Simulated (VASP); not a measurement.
# LiP4Ru2O14 (P1) in VASP: single point with PBEsol

Aim: the single point of LiP4Ru2O14 with PBEsol.

Program: VASP 6.6.1. These are calculated values, not measurements. Logs are shortened: lines on timing, memory, paths and dates and some standing lists are left out, and cuts for length are marked.

## (1) The cell of the first run

The typed cell holds 21 atoms: a = 4.861 Å, b = 7.011 Å, c = 7.974 Å, α = 91.63°, β = 92.54°, γ = 106.39°.

## (2) Single point, PBEsol

INCAR reads:

```
PREC = Accurate
ENCUT = 520
EDIFF = 1E-6
ISMEAR = -1
SIGMA = 0.05
LREAL = Auto
LASPH = T
NELM = 60
ALGO = Normal
ISIF = 2
LWAVE = F
LCHARG = F
GGA = PS
NBANDS = 84
```

KPOINTS reads:

```
regular mesh
0
Gamma
  2 2 2
```

POSCAR reads:

```
LiP4Ru2O14
1.0
    4.8605530000      0.0000000000      0.0000000000
   -1.9788810000      6.7260210000      0.0000000000
   -0.3530530000     -0.3403430000      7.9586470000
Li P Ru O
1 4 2 14
Direct
   -0.0459524382     -0.0593983789      0.3857439587
    0.3519843668      0.7602143550      0.7983643451
    0.6166853101      0.2481667230      0.2017805288
    0.0393965731      0.6449901922      0.2921099529
    0.9627465910      0.3532064788      0.7280131912
    0.5048095295      0.5053899213      0.4943930796
    0.0072269182     -0.0151939863     -0.0008669815
    0.1009044305      0.8452770592      0.2043563435
    0.9001558693      0.1624754361      0.8121606600
    0.4411374507      0.7414794673      0.6267396958
    0.4755894492      0.2418901994      0.3774385269
    0.1545322368      0.5377383850      0.8380947164
    0.8184754026      0.4810899673      0.1889894099
    0.1431889126      0.8877249296      0.7961277840
    0.8525523537      0.1307968172      0.2204897390
    0.3421008656      0.6258543832      0.2988447660
    0.7097132955      0.4330406882      0.6941255216
    0.6320805909      0.8044753542      0.9191260776
    0.4090990493      0.1727833036      0.0618321179
    0.1172700730      0.3410093365      0.5542525005
    0.9037279447      0.6693570710      0.4586834923
```

Potentials or basis: VASP PAW PBE potentials, release 64 (Li_sv, P, Ru_pv, O).

Started as:

```sh
cat potpaw_PBE.64/Li_sv/POTCAR potpaw_PBE.64/P/POTCAR potpaw_PBE.64/Ru_pv/POTCAR potpaw_PBE.64/O/POTCAR > POTCAR
mpirun -np 1 vasp_std > vasp.out
```

OUTCAR:

```text
PREC = Accurate
   ENCUT = 520
   EDIFF = 1E-6
   ISMEAR = -1
   LREAL = Auto
   LASPH = T
   NELM = 60
   ISIF = 2
   GGA = PS

 ion  position               nearest neighbor table
   1  0.954  0.941  0.386-   8 1.83  21 1.96  15 2.04   4 2.33
   2  0.352  0.760  0.798-  10 1.47  14 1.53  18 1.58  12 1.63   7 3.07
   3  0.617  0.248  0.202-  19 1.45  11 1.58  15 1.59  13 1.66   6 3.07
   4  0.039  0.645  0.292-  16 1.51  13 1.52  21 1.54   8 1.55   1 2.33   6 3.06   6 3.11
   5  0.963  0.353  0.728-   9 1.47  17 1.51  12 1.58  20 1.62
   6  0.505  0.505  0.494-  21 1.99  17 1.99  20 2.00  11 2.01  16 2.03  10 2.04   4 3.06   3 3.07
                             4 3.11
   7  0.007  0.985  0.999-  14 1.95  18 1.97   8 2.03  19 2.06   9 2.11  15 2.28   2 3.07
   8  0.101  0.845  0.204-   4 1.55   1 1.83   7 2.03
   9  0.900  0.162  0.812-   5 1.47   7 2.11
  10  0.441  0.741  0.627-   2 1.47   6 2.04
  11  0.476  0.242  0.377-   3 1.58   6 2.01
  12  0.155  0.538  0.838-   5 1.58   2 1.63
  13  0.818  0.481  0.189-   4 1.52   3 1.66
  14  0.143  0.888  0.796-   2 1.53   7 1.95
  15  0.853  0.131  0.220-   3 1.59   1 2.04   7 2.28
  16  0.342  0.626  0.299-   4 1.51   6 2.03
  17  0.710  0.433  0.694-   5 1.51   6 1.99
  18  0.632  0.804  0.919-   2 1.58   7 1.97
  19  0.409  0.173  0.062-   3 1.45   7 2.06
  20  0.117  0.341  0.554-   5 1.62   6 2.00
  21  0.904  0.669  0.459-   4 1.54   1 1.96   6 1.99

  LATTYP: Found a triclinic cell.
 ALAT       =     4.8605530000
 B/A-ratio  =     1.9735533070
 C/A-ratio  =     1.6405007350
 COS(alpha) =     0.0016411405
 COS(beta)  =     0.0442769599
 COS(gamma) =     0.7129935785

  Lattice vectors:

 A1 = (   4.8605530000,   0.0000000000,   0.0000000000)
 A2 = (   6.8394340000,  -6.7260210000,   0.0000000000)
 A3 = (   0.3530530000,   0.3403430000,  -7.9586470000)

Analysis of symmetry for initial positions (statically):
=====================================================================
 Subroutine PRICEL returns:
 Original cell was already a primitive cell.

 Routine SETGRP: Setting up the symmetry group for a
 triclinic supercell.

 Subroutine GETGRP returns: Found  1 space group operations
 (whereof  1 operations were pure point group operations)
 out of a pool of  2 trial point group operations.

The static configuration has the point symmetry C_1 .

Analysis of symmetry for dynamics (positions and initial velocities):
=====================================================================
 Subroutine PRICEL returns:
 Original cell was already a primitive cell.

 Routine SETGRP: Setting up the symmetry group for a
 triclinic supercell.

 Subroutine GETGRP returns: Found  1 space group operations
 (whereof  1 operations were pure point group operations)
 out of a pool of  2 trial point group operations.

The dynamic configuration has the point symmetry C_1 .

 Subroutine INISYM returns: Found  1 space group operations
 (whereof  1 operations are pure point group operations),
 and found     1 'primitive' translations

----------------------------------------------------------------------------------------

                                     Primitive cell

  volume of cell :     260.1855

  direct lattice vectors                    reciprocal lattice vectors
     4.860553000  0.000000000  0.000000000     0.205737907  0.060530711  0.011715256
    -1.978881000  6.726021000  0.000000000     0.000000000  0.148676312  0.006357983
    -0.353053000 -0.340343000  7.958647000     0.000000000  0.000000000  0.125649498

  length of vectors
     4.860553000  7.011086114  7.973740769     0.214777328  0.148812197  0.125649498

  position of ions in fractional coordinates (direct lattice)
     0.954047562  0.940601621  0.385743959
     0.351984367  0.760214355  0.798364345
     0.616685310  0.248166723  0.201780529
     0.039396573  0.644990192  0.292109953
     0.962746591  0.353206479  0.728013191
     0.504809530  0.505389921  0.494393080
[... 13 lines left out ...]
     0.117270073  0.341009337  0.554252500
     0.903727945  0.669357071  0.458683492

  ion indices of the primitive-cell ions
   primitive index   ion index
                 1           1
                 2           2
                 3           3
                 4           4
                 5           5
                 6           6
[... 13 lines left out ...]
                20          20
                21          21

----------------------------------------------------------------------------------------

 KPOINTS: regular mesh

Automatic generation of k-mesh.
 Grid dimensions read from file:
 generate k-points for:    2    2    2

 Generating k-lattice:

  Cartesian coordinates                     Fractional coordinates (reciprocal lattice)
     0.102868953  0.030265356  0.005857628     0.500000000  0.000000000  0.000000000
     0.000000000  0.074338156  0.003178991     0.000000000  0.500000000 -0.000000000
     0.000000000  0.000000000  0.062824749     0.000000000  0.000000000  0.500000000

  Length of vectors
     0.107388664  0.074406098  0.062824749

  Shift w.r.t. Gamma in fractional coordinates (k-lattice)
     0.000000000  0.000000000  0.000000000

 Subroutine IBZKPT returns following result:
 ===========================================

 Found      8 irreducible k-points:

 Following reciprocal coordinates:
            Coordinates               Weight
  0.000000  0.000000  0.000000      1.000000
  0.500000 -0.000000  0.000000      1.000000
  0.000000  0.500000  0.000000      1.000000
  0.500000  0.500000  0.000000      1.000000
  0.000000  0.000000  0.500000      1.000000
  0.500000 -0.000000  0.500000      1.000000
  0.000000  0.500000  0.500000      1.000000
  0.500000  0.500000  0.500000      1.000000
   k-points           NKPTS =      8   k-points in BZ     NKDIM =      8   number of bands    NBANDS=     84
   number of dos      NEDOS =    301   number of ions     NIONS =     21
   total plane-waves  NPLWV = 116640
   dimension x,y,z NGX =    36 NGY =   54 NGZ =   60
   dimension x,y,z NGXF=    72 NGYF=  108 NGZF=  120
   ions per type =               1   4   2  14
   NGX,Y,Z   is equivalent  to a cutoff of  12.31, 12.80, 12.51 a.u.
   NGXF,Y,Z  is equivalent  to a cutoff of  24.63, 25.61, 25.02 a.u.
 SYSTEM =  unknown system
   PREC   = accura    normal or accurate (medium, high low for compatibility)
   ISTART =      0    job   : 0-new  1-cont  2-samecut
   ICHARG =      2    charge: 1-file 2-atom 10-const
   ISPIN  =      1    spin polarized calculation?
   LNONCOLLINEAR =      F non collinear calculations
   LSORBIT =      F    spin-orbit coupling
   LASPH  =      T    aspherical Exc in radial PAW
   ENCUT  =  520.0 eV  38.22 Ry    6.18 a.u.   9.04 13.04 14.83*2*pi/ulx,y,z
   NELM   =     60;   NELMIN=  2; NELMDL= -5     # of ELM steps
   EDIFF  = 0.1E-05   stopping-criterion for ELM
   LREAL  =      T    real-space projection
   EDIFFG = 0.1E-04   stopping-criterion for IOM
   NSW    =      0    number of steps for IOM
   IBRION =     -1    ionic relax: 0-MD 1-quasi-New 2-CG
   NFREE  =      0    steps in history (QN), initial steepest desc. (CG)
   ISIF   =      2    stress and relaxation
   ISYM   =      2    0-nonsym 1-usesym 2-fastsym
   POTIM  = 0.5000    time-step for ionic-motion
   TEBEG  =    0.0;   TEEND  =   0.0 temperature during run
   PSTRESS=    0.0 pullay stress
   NELECT =     135.0000    total number of electrons
   NUPDOWN=      -1.0000    fix difference up-down
   EMIN   =  10.00;   EMAX   =-10.00  energy-range for DOS
   EFERMI =   0.00;   METHOD = LEGACY
   ISMEAR =    -1;   SIGMA  =   0.05  broadening in eV -4-tet -1-fermi 0-gaus
   EFERMI_NEDOS =   21; number of points for ismear=-14 and -15
   IALGO  =     38    algorithm
   IMIX   =      4    mixing-type and parameters
     AMIX     =   0.40;   BMIX     =  1.00
     AMIX_MAG =   1.60;   BMIX_MAG =  1.00
  volume/ion in A,a.u.               =      12.39        83.61
  Fermi-wavevector in a.u.,A,eV,Ry     =   1.315503  2.485939 23.545522  1.730547
  Thomas-Fermi vector in A             =   2.445681
   LORBIT       =      0    0 simple, 1 ext, 2 COOP (PROOUT), +10 PAW based schemes
   GGA     = PS    functional components
   LHFCALC =     F    Hartree Fock is set to
   AEXX    =    0.0000 exact exchange contribution
   IVDW    =     0    specifies the selected vdW correction
   LEPSILON=     F    determine dielectric tensor
   LRPA    =     F    only Hartree local field effects (RPA)
 non-spin polarized calculation
  energy-cutoff  :      520.00
  volume of cell :      260.19
 maximum number of plane-waves:      7038
   NGX = 19   NGY = 27   NGZ = 29

 number of electron     135.0000008 magnetization

 Free energy of the ion-electron system (eV)
  ---------------------------------------------------
  ext. energy  EPLUGINS =         0.00000000
  ---------------------------------------------------
  free energy    TOTEN  =      -154.04599507 eV

  energy without entropy =     -153.90041779  energy(sigma->0) =     -153.97320643

 E-fermi :   3.2002     XC(G=0):  -9.7856

 val. band max:        3.1953285259   @ k =   0.0000   0.5000   0.0000
 cond. band min:       3.2320102107   @ k =   0.5000   0.5000   0.5000
 fundamental gap:      0.0366816848
 Fermi energy:         3.2002077011

 k-point     1 :       0.0000    0.0000    0.0000
  band No.  band energies     occupation
      1     -41.1619      2.00000
      2     -40.2227      2.00000
      3     -40.0977      2.00000
      4     -40.0597      2.00000
      5     -40.0024      2.00000
      6     -39.7724      2.00000
[... 71 lines left out ...]
     78       9.9588      0.00000
     79      10.3233      0.00000

 k-point     2 :       0.5000   -0.0000    0.0000
  band No.  band energies     occupation
      1     -41.1619      2.00000
      2     -40.2232      2.00000
      3     -40.0977      2.00000
      4     -40.0598      2.00000
      5     -40.0025      2.00000
      6     -39.7725      2.00000
[... 71 lines left out ...]
     78       9.9903      0.00000
     79      10.1592      0.00000
[... 408 lines left out ...]
     78       9.8797      0.00000
     79       9.9352      0.00000

 k-point     8 :       0.5000    0.5000    0.5000
  band No.  band energies     occupation
      1     -41.1619      2.00000
      2     -40.2232      2.00000
      3     -40.0977      2.00000
      4     -40.0598      2.00000
      5     -40.0025      2.00000
      6     -39.7725      2.00000
[... 71 lines left out ...]
     78      10.0664      0.00000
     79      10.2114      0.00000
 [bands above 79 left out]

------------------------ aborting loop because EDIFF is reached ----------------------------------------

  FORCE on cell =-STRESS in cart. coord.  units (eV):
  Direction    XX          YY          ZZ          XY          YZ          ZX
  --------------------------------------------------------------------------------------
  -------------------------------------------------------------------------------------
  Total       -0.7430460     -2.6695086      1.7703349     -3.4683505      1.9212421     -1.5471686
  in kB       -4.5755480    -16.4383703     10.9014151    -21.3574998     11.8306750     -9.5271955
  external PRESSURE =      -3.3708344 kB  Pullay stress =       0.0000000 kB

 VOLUME and BASIS-vectors are now :
 -----------------------------------------------------------------------------
  energy-cutoff  :      520.00
  volume of cell :      260.19
      direct lattice vectors                 reciprocal lattice vectors
     4.860553000  0.000000000  0.000000000     0.205737907  0.060530711  0.011715256
    -1.978881000  6.726021000  0.000000000     0.000000000  0.148676312  0.006357983
    -0.353053000 -0.340343000  7.958647000     0.000000000  0.000000000  0.125649498

 POSITION                                       TOTAL-FORCE (eV/Angst)
 -----------------------------------------------------------------------------------
      2.63967      6.19522      3.07000        -0.739259      1.577186      0.579391
     -0.07540      4.84150      6.35390         1.336428     -1.110731      2.508421
      2.43510      1.60050      1.60590         3.499865     -0.854567      3.979304
     -1.18800      4.23880      2.32480         1.340137      1.373570     -0.674473
      3.72350      2.12790      5.79400         1.468841      1.613637     -2.575069
      1.27900      3.23100      3.93470        -1.498585     -0.986860      2.181637
[... 13 lines left out ...]
     -0.30050      2.10500      4.41110        -0.479124      0.194553      1.396268
      2.90610      4.34600      3.65050         0.007860      0.541978     -0.314225
 -----------------------------------------------------------------------------------
    total drift:                                0.003984      0.013686      0.003255

  FREE ENERGIE OF THE ION-ELECTRON SYSTEM (eV)
  ---------------------------------------------------
  free  energy   TOTEN  =      -154.0459950742 eV

  energy  without entropy=     -153.9004177944  energy(sigma->0) =     -153.97320643
```

It took 4.8 min on 1 thread of Intel Xeon Platinum 8259CL at 2.50GHz (Skylake/Cascade Lake), shared host; peak memory 0.4 GiB.

What came out:

- Free energy: -154.0460 eV
- Largest force: 5.368 eV/Å

Forces in eV/Å, atoms in the order of the input:
```
Li  -0.739  1.577  0.579
P    1.336 -1.111  2.508
P    3.500 -0.855  3.979
P    1.340  1.374 -0.674
P    1.469  1.614 -2.575
Ru  -1.499 -0.987  2.182
Ru  -1.997  2.139  0.238
O   -0.898 -0.332 -0.854
O    0.344 -1.190  1.490
O    1.673 -0.047 -3.523
O    0.852  1.120 -1.288
O    1.588  0.644  1.653
O   -1.269 -2.202 -2.030
O    0.880  0.249  0.747
O   -0.950  0.105 -1.411
O    1.130 -1.707  1.130
O   -2.342 -0.446 -0.983
O   -2.109 -0.460  0.211
O   -1.840 -0.220 -2.461
O   -0.479  0.195  1.396
O    0.008  0.542 -0.314
```

Levels at points of the mesh, in eV from the Fermi level:
```
           k point  band 63  band 64  band 65  band 66  band 67  band 68  band 69  band 70  band 71  band 72
(0.00, 0.00, 0.00)    -1.95    -0.36    -0.35    -0.22    -0.14    -0.06     0.09     1.82     2.11     2.73
(0.50, 0.00, 0.00)    -1.97    -0.44    -0.24    -0.19    -0.04     0.04     0.12     1.91     2.18     2.65
(0.00, 0.50, 0.00)    -1.79    -0.26    -0.26    -0.17    -0.13    -0.03     0.00     2.02     2.09     2.59
(0.50, 0.50, 0.00)    -1.98    -0.48    -0.35    -0.28    -0.05     0.10     0.17     1.82     2.12     2.78
(0.00, 0.00, 0.50)    -1.85    -0.28    -0.26    -0.22    -0.10    -0.05    -0.03     2.01     2.09     2.64
(0.50, 0.00, 0.50)    -1.98    -0.41    -0.34    -0.29    -0.15     0.07     0.18     1.77     2.09     2.82
(0.00, 0.50, 0.50)    -1.82    -0.38    -0.32    -0.21    -0.12    -0.08     0.09     1.91     2.01     2.73
(0.50, 0.50, 0.50)    -1.97    -0.43    -0.29    -0.13    -0.01     0.03     0.11     1.98     2.15     2.71
```

Caveat: the k points lie up to 0.67 Å⁻¹ apart; the cutoff is under 1.25 times the usual one of these potentials, so pressure, stress and relaxed cells hold a basis-set (Pulay) error; the PAW data sets were made with another functional, which shifts forces and pressure a little; an odd number of electrons without spin polarisation forces a metal; a magnetic or distorted state may lie lower.
